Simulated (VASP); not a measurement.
# Mg3Zn (Pmm2) in VASP: a series of runs

The runs below take Mg3Zn through single point, with PBEsol, r2SCAN.

Everything below comes from runs of VASP 6.6.1. Logs are shortened: lines on timing, memory, paths and dates and some standing lists are left out, and cuts for length are marked.

## Step 1: The cell of the first run

Symmetry: Pmm2, No. 25, orthorhombic system. The conventional cell has a = 3.171 Å, b = 4.836 Å, c = 5.171 Å, α = 90.00°, β = 90.00°, γ = 90.00°. Mg (site symmetry mm2) has 10 Mg at 3.01 to 4.12 Å and 4 Zn at 3.01 to 3.05 Å within 4.2 Å. Mg (site symmetry mm2) has 8 Mg at 2.97 to 3.17 Å and 4 Zn at 2.99 Å within 3.9 Å. Within 3.9 Å of Mg (site symmetry mm2) lie 10 Mg at 2.97 to 3.17 Å and 2 Zn at 2.97 Å. Within 3.9 Å of Zn (site symmetry mm2) lie 10 Mg at 2.97 to 3.05 Å and 2 Zn at 3.17 Å.

## Step 2: Single point, PBEsol

INCAR reads:

```
  ALGO = Normal
  EDIFF = 1E-6
  ENCUT = 600
  GGA = PS
  GGA_COMPAT = F
  ISIF = 2
  ISMEAR = 0
  LASPH = T
  LCHARG = T
  LELF = T
  LREAL = F
  LVHAR = T
  LWAVE = F
  NBANDS = 17
  NELM = 120
  PREC = Accurate
  SIGMA = 0.05
```

KPOINTS reads:

```
k-points
0
Gamma
  10 8 8
```

POSCAR reads:

```
Mg3Zn
1.0
    3.1706195500      0.0000000000      0.0000000000
    0.0000000000      4.8355762500      0.0000000000
    0.0000000000      0.0000000000      5.1711574100
Mg Zn
3 1
Direct
    0.0000000000      0.0000000000      0.6743506400
    0.0000000000      0.5000000000      0.3201014700
    0.5000000000      0.5000000000      0.8354116700
    0.5000000000      0.0000000000      0.1701362100
```

Potentials or basis: VASP PAW PBE potentials, release 64 (Mg, Zn).

Started as:

```sh
cat potpaw_PBE.64/Mg/POTCAR potpaw_PBE.64/Zn/POTCAR > POTCAR
mpirun -np 1 vasp_std > vasp.out
```

OUTCAR:

```text
EDIFF = 1E-6
   ENCUT = 600
   GGA = PS
   ISIF = 2
   ISMEAR = 0
   LASPH = T
   LREAL = F
   NELM = 120
   PREC = Accurate

 ion  position               nearest neighbor table
   1  0.000  0.000  0.674-   3 3.01   3 3.01   3 3.01   3 3.01   4 3.01   4 3.01   2 3.03   2 3.03
                             4 3.05   4 3.05
   2  0.000  0.500  0.320-   3 2.97   3 2.97   4 2.99   4 2.99   4 2.99   4 2.99   1 3.03   1 3.03
                             3 3.10   3 3.10
   3  0.500  0.500  0.835-   2 2.97   2 2.97   4 2.97   4 2.97   1 3.01   1 3.01   1 3.01   1 3.01
                             2 3.10   2 3.10
   4  0.500  0.000  0.170-   3 2.97   3 2.97   2 2.99   2 2.99   2 2.99   2 2.99   1 3.01   1 3.01
                             1 3.05   1 3.05

  LATTYP: Found a simple orthorhombic cell.
 ALAT       =     3.1706195500
 B/A-ratio  =     1.5251203034
 C/A-ratio  =     1.6309611823

  Lattice vectors:

 A1 = (   3.1706195500,   0.0000000000,   0.0000000000)
 A2 = (   0.0000000000,   4.8355762500,   0.0000000000)
 A3 = (   0.0000000000,   0.0000000000,   5.1711574100)

Analysis of symmetry for initial positions (statically):
=====================================================================
 Subroutine PRICEL returns:
 Original cell was already a primitive cell.

 Routine SETGRP: Setting up the symmetry group for a
 simple orthorhombic supercell.

 Subroutine GETGRP returns: Found  4 space group operations
 (whereof  4 operations were pure point group operations)
 out of a pool of  8 trial point group operations.

The static configuration has the point symmetry C_2v.

Analysis of symmetry for dynamics (positions and initial velocities):
=====================================================================
 Subroutine PRICEL returns:
 Original cell was already a primitive cell.

 Routine SETGRP: Setting up the symmetry group for a
 simple orthorhombic supercell.

 Subroutine GETGRP returns: Found  4 space group operations
 (whereof  4 operations were pure point group operations)
 out of a pool of  8 trial point group operations.

The dynamic configuration has the point symmetry C_2v.

 Subroutine INISYM returns: Found  4 space group operations
 (whereof  4 operations are pure point group operations),
 and found     1 'primitive' translations

----------------------------------------------------------------------------------------

                                     Primitive cell

  volume of cell :      79.2830

  direct lattice vectors                    reciprocal lattice vectors
     3.170619550  0.000000000  0.000000000     0.315395772  0.000000000  0.000000000
     0.000000000  4.835576250  0.000000000     0.000000000  0.206800586  0.000000000
     0.000000000  0.000000000  5.171157410     0.000000000  0.000000000  0.193380306

  length of vectors
     3.170619550  4.835576250  5.171157410     0.315395772  0.206800586  0.193380306

  position of ions in fractional coordinates (direct lattice)
     0.000000000  0.000000000  0.674350640
     0.000000000  0.500000000  0.320101470
     0.500000000  0.500000000  0.835411670
     0.500000000  0.000000000  0.170136210

  ion indices of the primitive-cell ions
   primitive index   ion index
                 1           1
                 2           2
                 3           3
                 4           4

----------------------------------------------------------------------------------------

 KPOINTS: k-points

Automatic generation of k-mesh.
 Grid dimensions read from file:
 generate k-points for:   10    8    8

 Generating k-lattice:

  Cartesian coordinates                     Fractional coordinates (reciprocal lattice)
     0.031539577  0.000000000  0.000000000     0.100000000  0.000000000  0.000000000
     0.000000000  0.025850073  0.000000000     0.000000000  0.125000000  0.000000000
     0.000000000  0.000000000  0.024172538     0.000000000  0.000000000  0.125000000

  Length of vectors
     0.031539577  0.025850073  0.024172538

  Shift w.r.t. Gamma in fractional coordinates (k-lattice)
     0.000000000  0.000000000  0.000000000

 Subroutine IBZKPT returns following result:
 ===========================================

 Found    150 irreducible k-points:

 Following reciprocal coordinates:
            Coordinates               Weight
  0.000000  0.000000  0.000000      1.000000
  0.100000  0.000000  0.000000      2.000000
  0.200000  0.000000  0.000000      2.000000
  0.300000  0.000000  0.000000      2.000000
  0.400000  0.000000  0.000000      2.000000
  0.500000  0.000000  0.000000      1.000000
[... 16 lines left out ...]
  0.400000  0.375000  0.000000      4.000000
  0.500000  0.375000  0.000000      2.000000
 [... further k-points ...]
   k-points           NKPTS =    150   k-points in BZ     NKDIM =    150   number of bands    NBANDS=     17
   number of dos      NEDOS =    301   number of ions     NIONS =      4
   total plane-waves  NPLWV =  47040
   dimension x,y,z NGX =    28 NGY =   40 NGZ =   42
   dimension x,y,z NGXF=    56 NGYF=   80 NGZF=   84
   ions per type =               3   1
   NGX,Y,Z   is equivalent  to a cutoff of  14.68, 13.75, 13.50 a.u.
   NGXF,Y,Z  is equivalent  to a cutoff of  29.36, 27.50, 27.00 a.u.
 SYSTEM =  unknown system
   PREC   = accura    normal or accurate (medium, high low for compatibility)
   ISTART =      0    job   : 0-new  1-cont  2-samecut
   ICHARG =      2    charge: 1-file 2-atom 10-const
   ISPIN  =      1    spin polarized calculation?
   LNONCOLLINEAR =      F non collinear calculations
   LSORBIT =      F    spin-orbit coupling
   LASPH  =      T    aspherical Exc in radial PAW
   ENCUT  =  600.0 eV  44.10 Ry    6.64 a.u.   6.33  9.66 10.33*2*pi/ulx,y,z
   NELM   =    120;   NELMIN=  2; NELMDL= -5     # of ELM steps
   EDIFF  = 0.1E-05   stopping-criterion for ELM
   LREAL  =      F    real-space projection
   EDIFFG = 0.1E-04   stopping-criterion for IOM
   NSW    =      0    number of steps for IOM
   IBRION =     -1    ionic relax: 0-MD 1-quasi-New 2-CG
   NFREE  =      0    steps in history (QN), initial steepest desc. (CG)
   ISIF   =      2    stress and relaxation
   ISYM   =      2    0-nonsym 1-usesym 2-fastsym
   POTIM  = 0.5000    time-step for ionic-motion
   TEBEG  =    0.0;   TEEND  =   0.0 temperature during run
   PSTRESS=    0.0 pullay stress
   NELECT =      18.0000    total number of electrons
   NUPDOWN=      -1.0000    fix difference up-down
   EMIN   =  10.00;   EMAX   =-10.00  energy-range for DOS
   EFERMI =   0.00;   METHOD = LEGACY
   ISMEAR =     0;   SIGMA  =   0.05  broadening in eV -4-tet -1-fermi 0-gaus
   EFERMI_NEDOS =   21; number of points for ismear=-14 and -15
   IALGO  =     38    algorithm
   IMIX   =      4    mixing-type and parameters
     AMIX     =   0.40;   BMIX     =  1.00
     AMIX_MAG =   1.60;   BMIX_MAG =  1.00
  volume/ion in A,a.u.               =      19.82       133.76
  Fermi-wavevector in a.u.,A,eV,Ry     =   0.998709  1.887286 13.570718  0.997420
  Thomas-Fermi vector in A             =   2.130951
   LORBIT       =      0    0 simple, 1 ext, 2 COOP (PROOUT), +10 PAW based schemes
   GGA     = PS    functional components
   LHFCALC =     F    Hartree Fock is set to
   AEXX    =    0.0000 exact exchange contribution
   IVDW    =     0    specifies the selected vdW correction
   LEPSILON=     F    determine dielectric tensor
   LRPA    =     F    only Hartree local field effects (RPA)
 non-spin polarized calculation
 Gauss-broadening in eV      SIGMA  =   0.05
  energy-cutoff  :      600.00
  volume of cell :       79.28
 maximum number of plane-waves:      2688
 NGX is ok and might be reduce to    28
   NGX = 13   NGY = 19   NGZ = 21

 number of electron      17.9999990 magnetization

 Free energy of the ion-electron system (eV)
  ---------------------------------------------------
  ext. energy  EPLUGINS =         0.00000000
  ---------------------------------------------------
  free energy    TOTEN  =        -6.74107318 eV

  energy without entropy =       -6.73937994  energy(sigma->0) =       -6.74022656

 E-fermi :   2.8740     XC(G=0):  -9.3426

 val. band max:        2.8701119868   @ k =   0.2000   0.0000   0.5000
 cond. band min:       2.8784235510   @ k =   0.5000   0.5000   0.5000
 fundamental gap:      0.0083115642
 Fermi energy:         2.8739998374

 k-point     1 :       0.0000    0.0000    0.0000
  band No.  band energies     occupation
      1      -5.0036      2.00000
      2      -4.3956      2.00000
      3      -4.3319      2.00000
      4      -4.2592      2.00000
      5      -4.1406      2.00000
      6      -4.1402      2.00000
[... 9 lines left out ...]
     16      11.3309      0.00000
     17      13.6638      0.00000

 k-point     2 :       0.1000    0.0000    0.0000
  band No.  band energies     occupation
      1      -4.8531      2.00000
      2      -4.3660      2.00000
      3      -4.3245      2.00000
      4      -4.2557      2.00000
      5      -4.1617      2.00000
      6      -4.1611      2.00000
[... 9 lines left out ...]
     16      11.8929      0.00000
     17      12.5257      0.00000

 k-point     3 :       0.2000    0.0000    0.0000
  band No.  band energies     occupation
      1      -4.4487      2.00000
      2      -4.3054      2.00000
      3      -4.2465      2.00000
      4      -4.2436      2.00000
      5      -4.2143      2.00000
      6      -4.2128      2.00000
[... 9 lines left out ...]
     16       9.7110      0.00000
     17      10.4253      0.00000

 k-point     4 :       0.3000    0.0000    0.0000
  band No.  band energies     occupation
      1      -4.2952      2.00000
      2      -4.2792      2.00000
      3      -4.2735      2.00000
      4      -4.2460      2.00000
      5      -4.2352      2.00000
      6      -3.5862      2.00000
[... 9 lines left out ...]
     16       8.3440      0.00000
     17       8.6954      0.00000

 k-point     5 :       0.4000    0.0000    0.0000
  band No.  band energies     occupation
      1      -4.3272      2.00000
      2      -4.3202      2.00000
      3      -4.2744      2.00000
      4      -4.2260      2.00000
      5      -4.1770      2.00000
      6      -2.5386      2.00000
[... 9 lines left out ...]
     16       8.4925      0.00000
     17       9.2547      0.00000

 k-point     6 :       0.5000    0.0000    0.0000
  band No.  band energies     occupation
      1      -4.3450      2.00000
      2      -4.3376      2.00000
      3      -4.2676      2.00000
      4      -4.2225      2.00000
      5      -4.1515      2.00000
      6      -1.3913      2.00000
[... 9 lines left out ...]
     16       9.2251      0.00000
     17       9.9558      0.00000

 k-point     7 :       0.0000    0.1250    0.0000
  band No.  band energies     occupation
      1      -4.9044      2.00000
      2      -4.3936      2.00000
      3      -4.3274      2.00000
      4      -4.2627      2.00000
      5      -4.1411      2.00000
      6      -4.1402      2.00000
[... 9 lines left out ...]
     16      11.5109      0.00000
     17      13.4116      0.00000

 k-point     8 :       0.1000    0.1250    0.0000
  band No.  band energies     occupation
      1      -4.7541      2.00000
      2      -4.3647      2.00000
      3      -4.3205      2.00000
      4      -4.2590      2.00000
      5      -4.1617      2.00000
      6      -4.1607      2.00000
[... 9 lines left out ...]
     16      11.6710      0.00000
     17      12.0848      0.00000
[... 203 lines left out ...]
      1      -4.4200      2.00000
      2      -4.3267      2.00000
      3      -4.2798      2.00000
      4      -4.1432      2.00000
      5      -4.1401      2.00000
      6      -4.0669      2.00000
[... 9 lines left out ...]
     16      11.4845      0.00000
     17      12.0381      0.00000

 k-point    20 :       0.1000    0.3750    0.0000
  band No.  band energies     occupation
      1      -4.3682      2.00000
      2      -4.3136      2.00000
      3      -4.2751      2.00000
      4      -4.1842      2.00000
      5      -4.1610      2.00000
      6      -3.9307      2.00000
[... 9 lines left out ...]
     16      12.2321      0.00000
     17      12.4884      0.00000

 k-point    21 :       0.2000    0.3750    0.0000
  band No.  band energies     occupation
      1      -4.2895      2.00000
      2      -4.2764      2.00000
      3      -4.2627      2.00000
      4      -4.2460      2.00000
      5      -4.2136      2.00000
      6      -3.5049      2.00000
[... 9 lines left out ...]
     16      10.9653      0.00000
     17      11.6231      0.00000

 k-point    22 :       0.3000    0.3750    0.0000
  band No.  band energies     occupation
      1      -4.3116      2.00000
      2      -4.2761      2.00000
      3      -4.2654      2.00000
      4      -4.2476      2.00000
      5      -4.1913      2.00000
      6      -2.7573      2.00000
[... 9 lines left out ...]
     16       9.1051      0.00000
     17      10.0643      0.00000

 k-point    23 :       0.4000    0.3750    0.0000
  band No.  band energies     occupation
      1      -4.3569      2.00000
      2      -4.3235      2.00000
      3      -4.2498      2.00000
      4      -4.2358      2.00000
      5      -4.1319      2.00000
      6      -1.7131      2.00000
[... 9 lines left out ...]
     16       8.0624      0.00000
     17       8.6985      0.00000

 k-point    24 :       0.5000    0.3750    0.0000
  band No.  band energies     occupation
      1      -4.3734      2.00000
      2      -4.3412      2.00000
      3      -4.2443      2.00000
      4      -4.2313      2.00000
      5      -4.1101      2.00000
      6      -0.6366      2.00000
[... 9 lines left out ...]
     16       7.3585      0.00000
     17       7.4849      0.00000

 [... further k-points ...]
[... 5 lines left out ...]
  --------------------------------------------------------------------------------------
  -------------------------------------------------------------------------------------
  Total        0.0422670     -0.0763711     -0.0315974      0.0000000      0.0000000      0.0000000
  in kB        0.8541463     -1.5433328     -0.6385304      0.0000000      0.0000000      0.0000000
  external PRESSURE =      -0.4425723 kB  Pullay stress =       0.0000000 kB

 VOLUME and BASIS-vectors are now :
 -----------------------------------------------------------------------------
  energy-cutoff  :      600.00
  volume of cell :       79.28
      direct lattice vectors                 reciprocal lattice vectors
     3.170619550  0.000000000  0.000000000     0.315395772  0.000000000  0.000000000
     0.000000000  4.835576250  0.000000000     0.000000000  0.206800586  0.000000000
     0.000000000  0.000000000  5.171157410     0.000000000  0.000000000  0.193380306

 POSITION                                       TOTAL-FORCE (eV/Angst)
 -----------------------------------------------------------------------------------
      0.00000      0.00000      3.48717         0.000000      0.000000     -0.004585
      0.00000      2.41779      1.65530         0.000000      0.000000      0.000337
      1.58531      2.41779      4.32005         0.000000      0.000000     -0.001885
      1.58531      0.00000      0.87980         0.000000      0.000000      0.006134
 -----------------------------------------------------------------------------------
    total drift:                                0.000000     -0.000000     -0.000117

  FREE ENERGIE OF THE ION-ELECTRON SYSTEM (eV)
  ---------------------------------------------------
  free  energy   TOTEN  =        -6.7410731762 eV

  energy  without entropy=       -6.7393799351  energy(sigma->0) =       -6.74022656
```

It took 4.8 min on 1 thread of Intel Xeon 8259CL, shared host; peak memory 0.4 GiB.

Results:

- Free energy: -6.7411 eV
- Pressure: 0.0 GPa
- Largest force: 0.006 eV/Å
- Band gap on the k mesh: zero (bands 9 and 10 overlap by 2.29 eV)

Forces on the atoms (eV/Å):
```
Mg   0.000  0.000 -0.005
Mg   0.000  0.000  0.000
Mg   0.000  0.000 -0.002
Zn   0.000  0.000  0.006
```

Caveat: the PAW data sets were made with another functional, which shifts forces and pressure a little.

(Continued in part 2 of 2.)
